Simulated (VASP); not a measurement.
# Ga2AgW (P4/mmm) in VASP: single point with PBE

Aim: the single point of Ga2AgW with PBE.

All numbers are computed with VASP 6.6.1; they aren't measurements. Logs are shortened: lines on timing, memory, paths and dates and some standing lists are left out, and cuts for length are marked.

**1. The cell of the first run**

Symmetry: P4/mmm, No. 123, tetragonal system. The conventional cell has a = 4.198 Å, b = 4.198 Å, c = 3.983 Å, α = 90.00°, β = 90.00°, γ = 90.00°. W (site symmetry 4/mmm) is surrounded by 8 Ga at 2.89 Å and 4 Ag at 2.97 Å. Ga (site symmetry mmm) has 4 W at 2.89 Å and 4 Ag at 2.89 Å and 4 Ga at 2.97 Å as nearest neighbours. Ag (site symmetry 4/mmm) has 8 Ga at 2.89 Å and 4 W at 2.97 Å as nearest neighbours.

The cell comes from a database or a generator and needn't be the stable form of this composition.

**2. Single point, PBE (Hf replaced by W, lengths x 0.986, strained and moved within the space group)**

The input, INCAR:

```
SYSTEM = Ga2AgW
  PREC = Accurate
  ENCUT = 520
  EDIFF = 1E-6
  ISMEAR = 0
  SIGMA = 0.1
  LREAL = .FALSE.
  LASPH = .TRUE.
  NELM = 100
  ALGO = Fast
  ISIF = 2
  LWAVE = .FALSE.
  LCHARG = .FALSE.
  GGA = PE
  NBANDS = 34
```

The input, KPOINTS:

```
Automatic mesh
0
G
  10 10 10
  0 0 0
```

The input, POSCAR:

```
Ga2AgW
1.0
    4.1977006237      0.0000000000      0.0000000000
    0.0000000000      4.1977006237      0.0000000000
    0.0000000000      0.0000000000      3.9827645433
W Ga Ag
1 2 1
Direct
    0.0000000000      0.0000000000      0.0000000000
    0.0000000000      0.5000000000      0.5000000000
    0.5000000000      0.0000000000      0.5000000000
    0.5000000000      0.5000000000      0.0000000000
```

Potentials or basis: VASP PAW PBE potentials, release 64 (W_sv, Ga_d, Ag).

Command:

```bash
$ cat potpaw_PBE.64/W_sv/POTCAR potpaw_PBE.64/Ga_d/POTCAR potpaw_PBE.64/Ag/POTCAR > POTCAR
$ mpirun -np 1 vasp_std > vasp.out
```

OUTCAR:

```text
SYSTEM = Ga2AgW
   PREC = Accurate
   ENCUT = 520
   EDIFF = 1E-6
   ISMEAR = 0
   LREAL = .FALSE.
   LASPH = .TRUE.
   NELM = 100
   ISIF = 2
   GGA = PE

 ion  position               nearest neighbor table
   1  0.000  0.000  0.000-   2 2.89   3 2.89   2 2.89   3 2.89   2 2.89   2 2.89   3 2.89   3 2.89
                             4 2.97   4 2.97   4 2.97   4 2.97
   2  0.000  0.500  0.500-   1 2.89   4 2.89   1 2.89   4 2.89   1 2.89   1 2.89   4 2.89   4 2.89

   3  0.500  0.000  0.500-   1 2.89   4 2.89   1 2.89   4 2.89   4 2.89   4 2.89   1 2.89   1 2.89

   4  0.500  0.500  0.000-   2 2.89   3 2.89   2 2.89   3 2.89   3 2.89   3 2.89   2 2.89   2 2.89
                             1 2.97   1 2.97   1 2.97   1 2.97

  LATTYP: Found a simple tetragonal cell.
 ALAT       =     4.1977006237
 C/A-ratio  =     0.9487967105

  Lattice vectors:

 A1 = (   4.1977006237,   0.0000000000,   0.0000000000)
 A2 = (   0.0000000000,   4.1977006237,   0.0000000000)
 A3 = (   0.0000000000,   0.0000000000,   3.9827645433)

Analysis of symmetry for initial positions (statically):
=====================================================================
 Subroutine PRICEL returns:
 Original cell was already a primitive cell.

 Routine SETGRP: Setting up the symmetry group for a
 simple tetragonal supercell.

 Subroutine GETGRP returns: Found 16 space group operations
 (whereof 16 operations were pure point group operations)
 out of a pool of 16 trial point group operations.

The static configuration has the point symmetry D_4h.

Analysis of symmetry for dynamics (positions and initial velocities):
=====================================================================
 Subroutine PRICEL returns:
 Original cell was already a primitive cell.

 Routine SETGRP: Setting up the symmetry group for a
 simple tetragonal supercell.

 Subroutine GETGRP returns: Found 16 space group operations
 (whereof 16 operations were pure point group operations)
 out of a pool of 16 trial point group operations.

The dynamic configuration has the point symmetry D_4h.

 Subroutine INISYM returns: Found 16 space group operations
 (whereof 16 operations are pure point group operations),
 and found     1 'primitive' translations

----------------------------------------------------------------------------------------

                                     Primitive cell

  volume of cell :      70.1791

  direct lattice vectors                    reciprocal lattice vectors
[... 93 lines left out ...]
   EDIFFG = 0.1E-04   stopping-criterion for IOM
   NSW    =      0    number of steps for IOM
   IBRION =     -1    ionic relax: 0-MD 1-quasi-New 2-CG
   NFREE  =      0    steps in history (QN), initial steepest desc. (CG)
   ISIF   =      2    stress and relaxation
   ISYM   =      2    0-nonsym 1-usesym 2-fastsym
   POTIM  = 0.5000    time-step for ionic-motion
   TEBEG  =    0.0;   TEEND  =   0.0 temperature during run
   PSTRESS=    0.0 pullay stress
   NELECT =      51.0000    total number of electrons
   NUPDOWN=      -1.0000    fix difference up-down
   EMIN   =  10.00;   EMAX   =-10.00  energy-range for DOS
   EFERMI =   0.00;   METHOD = LEGACY
   ISMEAR =     0;   SIGMA  =   0.10  broadening in eV -4-tet -1-fermi 0-gaus
   EFERMI_NEDOS =   21; number of points for ismear=-14 and -15
   IALGO  =     68    algorithm
   IMIX   =      4    mixing-type and parameters
     AMIX     =   0.40;   BMIX     =  1.00
     AMIX_MAG =   1.60;   BMIX_MAG =  1.00
  volume/ion in A,a.u.               =      17.54       118.40
  Fermi-wavevector in a.u.,A,eV,Ry     =   1.471846  2.781386 29.474718  2.166331
  Thomas-Fermi vector in A             =   2.586932
   LORBIT       =      0    0 simple, 1 ext, 2 COOP (PROOUT), +10 PAW based schemes
   GGA     = PE    functional components
   LHFCALC =     F    Hartree Fock is set to
   AEXX    =    0.0000 exact exchange contribution
   IVDW    =     0    specifies the selected vdW correction
   LEPSILON=     F    determine dielectric tensor
   LRPA    =     F    only Hartree local field effects (RPA)
 non-spin polarized calculation
 RMM-DIIS sequential band-by-band and
 Gauss-broadening in eV      SIGMA  =   0.10
  energy-cutoff  :      520.00
  volume of cell :       70.18
 maximum number of plane-waves:      1912
 NGX is ok and might be reduce to    32
   NGX = 15   NGY = 15   NGZ = 15

 number of electron      50.9999993 magnetization

 Free energy of the ion-electron system (eV)
  ---------------------------------------------------
  ext. energy  EPLUGINS =         0.00000000
  ---------------------------------------------------
  free energy    TOTEN  =       -19.98757443 eV

  energy without entropy =      -19.96838991  energy(sigma->0) =      -19.97798217

 E-fermi :   7.8914     XC(G=0): -12.0088

 val. band max:        7.8842694898   @ k =   0.5000   0.1000   0.4000
 cond. band min:       7.8995218144   @ k =   0.4000   0.2000   0.1000
 fundamental gap:      0.0152523246
 Fermi energy:         7.8914233131

 k-point     1 :       0.0000    0.0000    0.0000
  band No.  band energies     occupation
      1     -66.5562      2.00000
      2     -30.7737      2.00000
      3     -30.6865      2.00000
      4     -30.6865      2.00000
      5      -7.3313      2.00000
      6      -7.3023      2.00000
[... 877 lines left out ...]
     33      13.6416      0.00000
     34      14.8072      0.00000

 [... further k-points ...]

------------------------ aborting loop because EDIFF is reached ----------------------------------------

  FORCE on cell =-STRESS in cart. coord.  units (eV):
  Direction    XX          YY          ZZ          XY          YZ          ZX
  --------------------------------------------------------------------------------------
  -------------------------------------------------------------------------------------
  Total       -3.4421072     -3.4421072     -7.0010234      0.0000000      0.0000000      0.0000000
  in kB      -78.5827843    -78.5827843   -159.8323031      0.0000000      0.0000000      0.0000000
  external PRESSURE =    -105.6659572 kB  Pullay stress =       0.0000000 kB

 VOLUME and BASIS-vectors are now :
 -----------------------------------------------------------------------------
  energy-cutoff  :      520.00
  volume of cell :       70.18
      direct lattice vectors                 reciprocal lattice vectors
     4.197700624  0.000000000  0.000000000     0.238225660  0.000000000  0.000000000
     0.000000000  4.197700624  0.000000000     0.000000000  0.238225660  0.000000000
     0.000000000  0.000000000  3.982764543     0.000000000  0.000000000  0.251081878

 POSITION                                       TOTAL-FORCE (eV/Angst)
 -----------------------------------------------------------------------------------
      0.00000      0.00000      0.00000         0.000000      0.000000      0.000000
      0.00000      2.09885      1.99138         0.000000      0.000000      0.000000
      2.09885      0.00000      1.99138         0.000000      0.000000      0.000000
      2.09885      2.09885      0.00000         0.000000      0.000000      0.000000
 -----------------------------------------------------------------------------------
    total drift:                                0.000000     -0.000000     -0.000000

  FREE ENERGIE OF THE ION-ELECTRON SYSTEM (eV)
  ---------------------------------------------------
  free  energy   TOTEN  =       -19.9875744262 eV

  energy  without entropy=      -19.9683899140  energy(sigma->0) =      -19.97798217
```

OSZICAR:

```text
N       E                     dE             d eps       ncg     rms          rms(c)
DAV:   1     0.436377056789E+03    0.43638E+03   -0.24202E+04  9230   0.241E+03
DAV:   2     0.245526740606E+02   -0.41182E+03   -0.39586E+03  8888   0.567E+02
DAV:   3    -0.200033346193E+02   -0.44556E+02   -0.43295E+02 10112   0.150E+02
DAV:   4    -0.213980165401E+02   -0.13947E+01   -0.13770E+01  9656   0.272E+01
DAV:   5    -0.214293404070E+02   -0.31324E-01   -0.31278E-01 11294   0.417E+00    0.137E+01
RMM:   6    -0.201384039857E+02    0.12909E+01   -0.43396E+00 10237   0.104E+01    0.564E+00
RMM:   7    -0.200147444844E+02    0.12366E+00   -0.31362E-01 12806   0.415E+00    0.324E+00
RMM:   8    -0.199944916089E+02    0.20253E-01   -0.11548E-01 11776   0.162E+00    0.769E-01
RMM:   9    -0.199880213363E+02    0.64703E-02   -0.17772E-02 12853   0.734E-01    0.498E-01
RMM:  10    -0.199875761157E+02    0.44522E-03   -0.34112E-03 12869   0.420E-01    0.130E-01
RMM:  11    -0.199875629621E+02    0.13154E-04   -0.59990E-04 12821   0.170E-01    0.212E-02
RMM:  12    -0.199875719633E+02   -0.90012E-05   -0.14981E-04 14116   0.739E-02    0.109E-02
RMM:  13    -0.199875744259E+02   -0.24626E-05   -0.26196E-05 12268   0.314E-02    0.654E-03
RMM:  14    -0.199875744262E+02   -0.33560E-09   -0.86825E-06 10110   0.167E-02
   1 F= -.19987574E+02 E0= -.19977982E+02  d E =-.191845E-01
```

Run time: 4.9 min. Hardware: 1 thread of Intel Xeon Platinum 8259CL at 2.50GHz (Skylake/Cascade Lake), shared host; peak memory 0.39 GiB.

What came out:

```yaml
Free_energy: -19.9876 eV
Pressure: -10.6 GPa
Band_gap_on_the_k_mesh: none (metal or under the smearing width)
```

Stress tensor (GPa, compression positive):
```
 -7.86   0.00   0.00
  0.00  -7.86   0.00
  0.00   0.00 -15.98
```
